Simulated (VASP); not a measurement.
# TiRh3 (Pm-3m) in VASP: further runs

The runs below take TiRh3 through single point, with PBEsol.

Everything below comes from runs of VASP 6.6.1. Logs are shortened: lines on timing, memory, paths and dates and some standing lists are left out, and cuts for length are marked.

## Step 1: The cell of the first run

Symmetry: Pm-3m, No. 221, cubic system. Conventional cell: a = 3.641 Å, b = 3.641 Å, c = 3.641 Å, α = 90.00°, β = 90.00°, γ = 90.00°. Within 3.4 Å of Ti (site symmetry m-3m) lie 12 Rh at 2.57 Å. Within 3.4 Å of Rh (site symmetry 4/mmm) lie 4 Ti at 2.57 Å and 8 Rh at 2.57 Å.

## Step 2: Single point, PBEsol (volume scaled by 0.88)

File INCAR:

```
PREC     = Accurate       # precision mode
ENCUT    = 520            # plane-wave cutoff, eV
EDIFF    = 1E-6           # SCF threshold, eV
ISMEAR   = 0              # smearing method
SIGMA    = 0.1            # smearing width, eV
LREAL    = F              # projectors in reciprocal space
LASPH    = T              # aspherical terms in the spheres
NELM     = 60             # most SCF steps
ALGO     = Fast           # electronic algorithm
ISIF     = 2              # what is computed and relaxed
LWAVE    = F              # write WAVECAR
LCHARG   = F              # write CHGCAR
GGA      = PS             # functional
NBANDS   = 36             # bands
```

File KPOINTS:

```
Automatic mesh
0
Gamma
  12 12 12
```

File POSCAR:

```
TiRh3
1.0
    3.6411877513      0.0000000000      0.0000000000
    0.0000000000      3.6411877513      0.0000000000
    0.0000000000      0.0000000000      3.6411877513
Ti Rh
1 3
Direct
    0.0000000000      0.0000000000      0.0000000000
    0.0000000000      0.5000000000      0.5000000000
    0.5000000000      0.0000000000      0.5000000000
    0.5000000000      0.5000000000      0.0000000000
```

Potentials or basis: VASP PAW PBE potentials, release 64 (Ti_sv, Rh_pv).

The run is started by

```bash
$ cat potpaw_PBE.64/Ti_sv/POTCAR potpaw_PBE.64/Rh_pv/POTCAR > POTCAR
$ mpirun -np 1 vasp_std > vasp.out
```

OUTCAR:

```text
PREC = Accurate
   ENCUT = 520
   EDIFF = 1E-6
   ISMEAR = 0
   LREAL = F
   LASPH = T
   NELM = 60
   ISIF = 2
   GGA = PS

 ion  position               nearest neighbor table
   1  0.000  0.000  0.000-   2 2.57   3 2.57   4 2.57   2 2.57   3 2.57   2 2.57   4 2.57   2 2.57
                             3 2.57   4 2.57   3 2.57   4 2.57
   2  0.000  0.500  0.500-   1 2.57   3 2.57   4 2.57   1 2.57   4 2.57   1 2.57   3 2.57   1 2.57
                             3 2.57   4 2.57   4 2.57   3 2.57
   3  0.500  0.000  0.500-   1 2.57   2 2.57   4 2.57   1 2.57   4 2.57   2 2.57   4 2.57   4 2.57
                             1 2.57   2 2.57   1 2.57   2 2.57
   4  0.500  0.500  0.000-   1 2.57   2 2.57   3 2.57   2 2.57   3 2.57   1 2.57   3 2.57   3 2.57
                             1 2.57   2 2.57   2 2.57   1 2.57

  LATTYP: Found a simple cubic cell.
 ALAT       =     3.6411877513

  Lattice vectors:

 A1 = (   3.6411877513,   0.0000000000,   0.0000000000)
 A2 = (   0.0000000000,   3.6411877513,   0.0000000000)
 A3 = (   0.0000000000,   0.0000000000,   3.6411877513)

Analysis of symmetry for initial positions (statically):
=====================================================================
 Subroutine PRICEL returns:
 Original cell was already a primitive cell.

 Routine SETGRP: Setting up the symmetry group for a
 simple cubic supercell.

 Subroutine GETGRP returns: Found 48 space group operations
 (whereof 48 operations were pure point group operations)
 out of a pool of 48 trial point group operations.

The static configuration has the point symmetry O_h .

Analysis of symmetry for dynamics (positions and initial velocities):
=====================================================================
 Subroutine PRICEL returns:
 Original cell was already a primitive cell.

 Routine SETGRP: Setting up the symmetry group for a
 simple cubic supercell.

 Subroutine GETGRP returns: Found 48 space group operations
 (whereof 48 operations were pure point group operations)
 out of a pool of 48 trial point group operations.

The dynamic configuration has the point symmetry O_h .

 Subroutine INISYM returns: Found 48 space group operations
 (whereof 48 operations are pure point group operations),
 and found     1 'primitive' translations

----------------------------------------------------------------------------------------

                                     Primitive cell

  volume of cell :      48.2758

  direct lattice vectors                    reciprocal lattice vectors
     3.641187751  0.000000000  0.000000000     0.274635660  0.000000000  0.000000000
     0.000000000  3.641187751  0.000000000     0.000000000  0.274635660  0.000000000
     0.000000000  0.000000000  3.641187751     0.000000000  0.000000000  0.274635660

  length of vectors
     3.641187751  3.641187751  3.641187751     0.274635660  0.274635660  0.274635660

  position of ions in fractional coordinates (direct lattice)
     0.000000000  0.000000000  0.000000000
     0.000000000  0.500000000  0.500000000
     0.500000000  0.000000000  0.500000000
     0.500000000  0.500000000  0.000000000

  ion indices of the primitive-cell ions
   primitive index   ion index
                 1           1
                 2           2
                 3           3
                 4           4

----------------------------------------------------------------------------------------

 KPOINTS: Automatic mesh

Automatic generation of k-mesh.
 Grid dimensions read from file:
 generate k-points for:   12   12   12

 Generating k-lattice:

  Cartesian coordinates                     Fractional coordinates (reciprocal lattice)
     0.022886305  0.000000000  0.000000000     0.083333333  0.000000000  0.000000000
     0.000000000  0.022886305  0.000000000     0.000000000  0.083333333  0.000000000
     0.000000000  0.000000000  0.022886305     0.000000000  0.000000000  0.083333333

  Length of vectors
     0.022886305  0.022886305  0.022886305

  Shift w.r.t. Gamma in fractional coordinates (k-lattice)
     0.000000000  0.000000000  0.000000000

 Subroutine IBZKPT returns following result:
 ===========================================

 Found     84 irreducible k-points:

 Following reciprocal coordinates:
            Coordinates               Weight
  0.000000  0.000000  0.000000      1.000000
  0.083333  0.000000  0.000000      6.000000
  0.166667  0.000000  0.000000      6.000000
  0.250000  0.000000  0.000000      6.000000
  0.333333  0.000000  0.000000      6.000000
  0.416667  0.000000  0.000000      6.000000
[... 16 lines left out ...]
  0.333333  0.333333  0.000000     12.000000
  0.416667  0.333333  0.000000     24.000000
 [... further k-points ...]
   k-points           NKPTS =     84   k-points in BZ     NKDIM =     84   number of bands    NBANDS=     36
   number of dos      NEDOS =    301   number of ions     NIONS =      4
   total plane-waves  NPLWV =  21952
   dimension x,y,z NGX =    28 NGY =   28 NGZ =   28
   dimension x,y,z NGXF=    56 NGYF=   56 NGZF=   56
   ions per type =               1   3
   NGX,Y,Z   is equivalent  to a cutoff of  12.78, 12.78, 12.78 a.u.
   NGXF,Y,Z  is equivalent  to a cutoff of  25.57, 25.57, 25.57 a.u.
 SYSTEM =  unknown system
   PREC   = accura    normal or accurate (medium, high low for compatibility)
   ISTART =      0    job   : 0-new  1-cont  2-samecut
   ICHARG =      2    charge: 1-file 2-atom 10-const
   ISPIN  =      1    spin polarized calculation?
   LNONCOLLINEAR =      F non collinear calculations
   LSORBIT =      F    spin-orbit coupling
   LASPH  =      T    aspherical Exc in radial PAW
   ENCUT  =  520.0 eV  38.22 Ry    6.18 a.u.   6.77  6.77  6.77*2*pi/ulx,y,z
   NELM   =     60;   NELMIN=  2; NELMDL= -5     # of ELM steps
   EDIFF  = 0.1E-05   stopping-criterion for ELM
   LREAL  =      F    real-space projection
   EDIFFG = 0.1E-04   stopping-criterion for IOM
   NSW    =      0    number of steps for IOM
   IBRION =     -1    ionic relax: 0-MD 1-quasi-New 2-CG
   NFREE  =      0    steps in history (QN), initial steepest desc. (CG)
   ISIF   =      2    stress and relaxation
   ISYM   =      2    0-nonsym 1-usesym 2-fastsym
   POTIM  = 0.5000    time-step for ionic-motion
   TEBEG  =    0.0;   TEEND  =   0.0 temperature during run
   PSTRESS=    0.0 pullay stress
   NELECT =      57.0000    total number of electrons
   NUPDOWN=      -1.0000    fix difference up-down
   EMIN   =  10.00;   EMAX   =-10.00  energy-range for DOS
   EFERMI =   0.00;   METHOD = LEGACY
   ISMEAR =     0;   SIGMA  =   0.10  broadening in eV -4-tet -1-fermi 0-gaus
   EFERMI_NEDOS =   21; number of points for ismear=-14 and -15
   IALGO  =     68    algorithm
   IMIX   =      4    mixing-type and parameters
     AMIX     =   0.40;   BMIX     =  1.00
     AMIX_MAG =   1.60;   BMIX_MAG =  1.00
  volume/ion in A,a.u.               =      12.07        81.45
  Fermi-wavevector in a.u.,A,eV,Ry     =   1.730308  3.269808 40.735370  2.993965
  Thomas-Fermi vector in A             =   2.804888
   LORBIT       =      0    0 simple, 1 ext, 2 COOP (PROOUT), +10 PAW based schemes
   GGA     = PS    functional components
   LHFCALC =     F    Hartree Fock is set to
   AEXX    =    0.0000 exact exchange contribution
   IVDW    =     0    specifies the selected vdW correction
   LEPSILON=     F    determine dielectric tensor
   LRPA    =     F    only Hartree local field effects (RPA)
 non-spin polarized calculation
 RMM-DIIS sequential band-by-band and
 Gauss-broadening in eV      SIGMA  =   0.10
  energy-cutoff  :      520.00
  volume of cell :       48.28
 maximum number of plane-waves:      1328
 NGX is ok and might be reduce to    28
   NGX = 13   NGY = 13   NGZ = 13

 number of electron      57.0000011 magnetization

 Free energy of the ion-electron system (eV)
  ---------------------------------------------------
  ext. energy  EPLUGINS =         0.00000000
  ---------------------------------------------------
  free energy    TOTEN  =       -34.49255383 eV

  energy without entropy =      -34.47824100  energy(sigma->0) =      -34.48539741

 E-fermi :  13.6136     XC(G=0): -14.6835

 val. band max:       13.6104563100   @ k =   0.4167   0.3333   0.0833
 cond. band min:      13.6286206092   @ k =   0.4167   0.3333   0.3333
 fundamental gap:      0.0181642992
 Fermi energy:        13.6136488800

 k-point     1 :       0.0000    0.0000    0.0000
  band No.  band energies     occupation
      1     -42.7834      2.00000
      2     -33.3785      2.00000
      3     -33.3785      2.00000
      4     -33.3785      2.00000
      5     -32.9020      2.00000
      6     -32.9020      2.00000
[... 28 lines left out ...]
     35      17.7312      0.00000
     36      17.7312      0.00000

 k-point     2 :       0.0833    0.0000    0.0000
  band No.  band energies     occupation
      1     -42.7837      2.00000
      2     -33.3708      2.00000
      3     -33.3708      2.00000
      4     -33.3659      2.00000
      5     -32.9045      2.00000
      6     -32.9045      2.00000
[... 28 lines left out ...]
     35      17.6420      0.00000
     36      18.6907      0.00000

 k-point     3 :       0.1667    0.0000    0.0000
  band No.  band energies     occupation
      1     -42.7845      2.00000
      2     -33.3487      2.00000
      3     -33.3487      2.00000
      4     -33.3289      2.00000
      5     -32.9122      2.00000
      6     -32.9122      2.00000
[... 28 lines left out ...]
     35      17.6323      0.00000
     36      19.9031      0.00000
[... 742 lines left out ...]
 k-point    23 :       0.3333    0.3333    0.0000
  band No.  band energies     occupation
      1     -42.7866      2.00000
      2     -33.3190      2.00000
      3     -33.1703      2.00000
      4     -33.1604      2.00000
      5     -33.0527      2.00000
      6     -32.9541      2.00000
[... 28 lines left out ...]
     35      18.0509      0.00000
     36      19.2698      0.00000

 k-point    24 :       0.4167    0.3333    0.0000
  band No.  band energies     occupation
      1     -42.7866      2.00000
      2     -33.3017      2.00000
      3     -33.2235      2.00000
      4     -33.1159      2.00000
      5     -33.0188      2.00000
      6     -32.9646      2.00000
[... 28 lines left out ...]
     35      17.5494      0.00000
     36      19.7053      0.00000

 [... further k-points ...]

------------------------ aborting loop because EDIFF is reached ----------------------------------------

  FORCE on cell =-STRESS in cart. coord.  units (eV):
  Direction    XX          YY          ZZ          XY          YZ          ZX
  --------------------------------------------------------------------------------------
  -------------------------------------------------------------------------------------
  Total       13.5109439     13.5109439     13.5109439      0.0000000     -0.0000000      0.0000000
  in kB      448.4014977    448.4014977    448.4014977      0.0000000     -0.0000000      0.0000000
  external PRESSURE =     448.4014977 kB  Pullay stress =       0.0000000 kB

 VOLUME and BASIS-vectors are now :
 -----------------------------------------------------------------------------
  energy-cutoff  :      520.00
  volume of cell :       48.28
      direct lattice vectors                 reciprocal lattice vectors
     3.641187751  0.000000000  0.000000000     0.274635660  0.000000000  0.000000000
     0.000000000  3.641187751  0.000000000     0.000000000  0.274635660  0.000000000
     0.000000000  0.000000000  3.641187751     0.000000000  0.000000000  0.274635660

 POSITION                                       TOTAL-FORCE (eV/Angst)
 -----------------------------------------------------------------------------------
      0.00000      0.00000      0.00000         0.000000      0.000000      0.000000
      0.00000      1.82059      1.82059         0.000000      0.000000      0.000000
      1.82059      0.00000      1.82059         0.000000      0.000000      0.000000
      1.82059      1.82059      0.00000         0.000000      0.000000      0.000000
 -----------------------------------------------------------------------------------
    total drift:                                0.000000      0.000000      0.000000

  FREE ENERGIE OF THE ION-ELECTRON SYSTEM (eV)
  ---------------------------------------------------
  free  energy   TOTEN  =       -34.4925538320 eV

  energy  without entropy=      -34.4782409970  energy(sigma->0) =      -34.48539741
```

Run time: 96 s. Hardware: 1 thread of AMD EPYC 9R45 (Zen 5), shared host; peak memory 0.21 GiB.

Results:

```
Free energy : -34.4926 eV
Pressure    : 44.8 GPa
```

Caveat: the PAW data sets were made with another functional, which shifts forces and pressure a little.

## Step 3: Single point, PBEsol (volume scaled by 0.91)

File INCAR:

```
SYSTEM = TiRh3
  PREC = Accurate
  ENCUT = 520
  EDIFF = 1E-6
  ISMEAR = 0
  SIGMA = 0.1
  LREAL = .FALSE.
  LASPH = .TRUE.
  NELM = 100
  ALGO = Fast
  ISIF = 2
  LWAVE = .FALSE.
  LCHARG = .FALSE.
  GGA = PS
  NBANDS = 36
```

File KPOINTS:

```
Automatic mesh
0
G
  12 12 12
  0 0 0
```

File POSCAR:

```
TiRh3
1.0
    3.6821033979      0.0000000000      0.0000000000
    0.0000000000      3.6821033979      0.0000000000
    0.0000000000      0.0000000000      3.6821033979
Ti Rh
1 3
Direct
    0.0000000000      0.0000000000      0.0000000000
    0.0000000000      0.5000000000      0.5000000000
    0.5000000000      0.0000000000      0.5000000000
    0.5000000000      0.5000000000      0.0000000000
```

Potentials or basis: VASP PAW PBE potentials, release 64 (Ti_sv, Rh_pv).

The run is started by

```bash
$ cat potpaw_PBE.64/Ti_sv/POTCAR potpaw_PBE.64/Rh_pv/POTCAR > POTCAR
$ mpirun -np 1 vasp_std > vasp.out
```

Run time: 1.7 min. Hardware: 1 thread of AMD EPYC 9R45 (Zen 5), shared host; peak memory 0.21 GiB.

Results (log left out):

```yaml
Free_energy: -34.8791 eV
Pressure: 30.6 GPa
```

Levels at points of the mesh, in eV from the Fermi level:
| k point | band 26 | band 27 | band 28 | band 29 | band 30 | band 31 | band 32 | band 33 |
| --- | --- | --- | --- | --- | --- | --- | --- | --- |
| (0.00, 0.00, 0.00) | 1.03 | 1.60 | 1.60 | 1.60 | 3.10 | 3.10 | 3.87 | 3.87 |
| (0.50, 0.00, 0.00) | -1.28 | -1.28 | -1.08 | 0.14 | 1.17 | 1.17 | 1.60 | 1.89 |
| (0.50, 0.50, 0.00) | -1.81 | -1.81 | -1.40 | -0.90 | -0.86 | 1.62 | 1.62 | 1.73 |
| (0.50, 0.50, 0.50) | 0.96 | 1.09 | 1.09 | 1.09 | 1.22 | 1.22 | 1.22 | 2.96 |

Caveat: the PAW data sets were made with another functional, which shifts forces and pressure a little.

(Continued in part 2 of 2.)
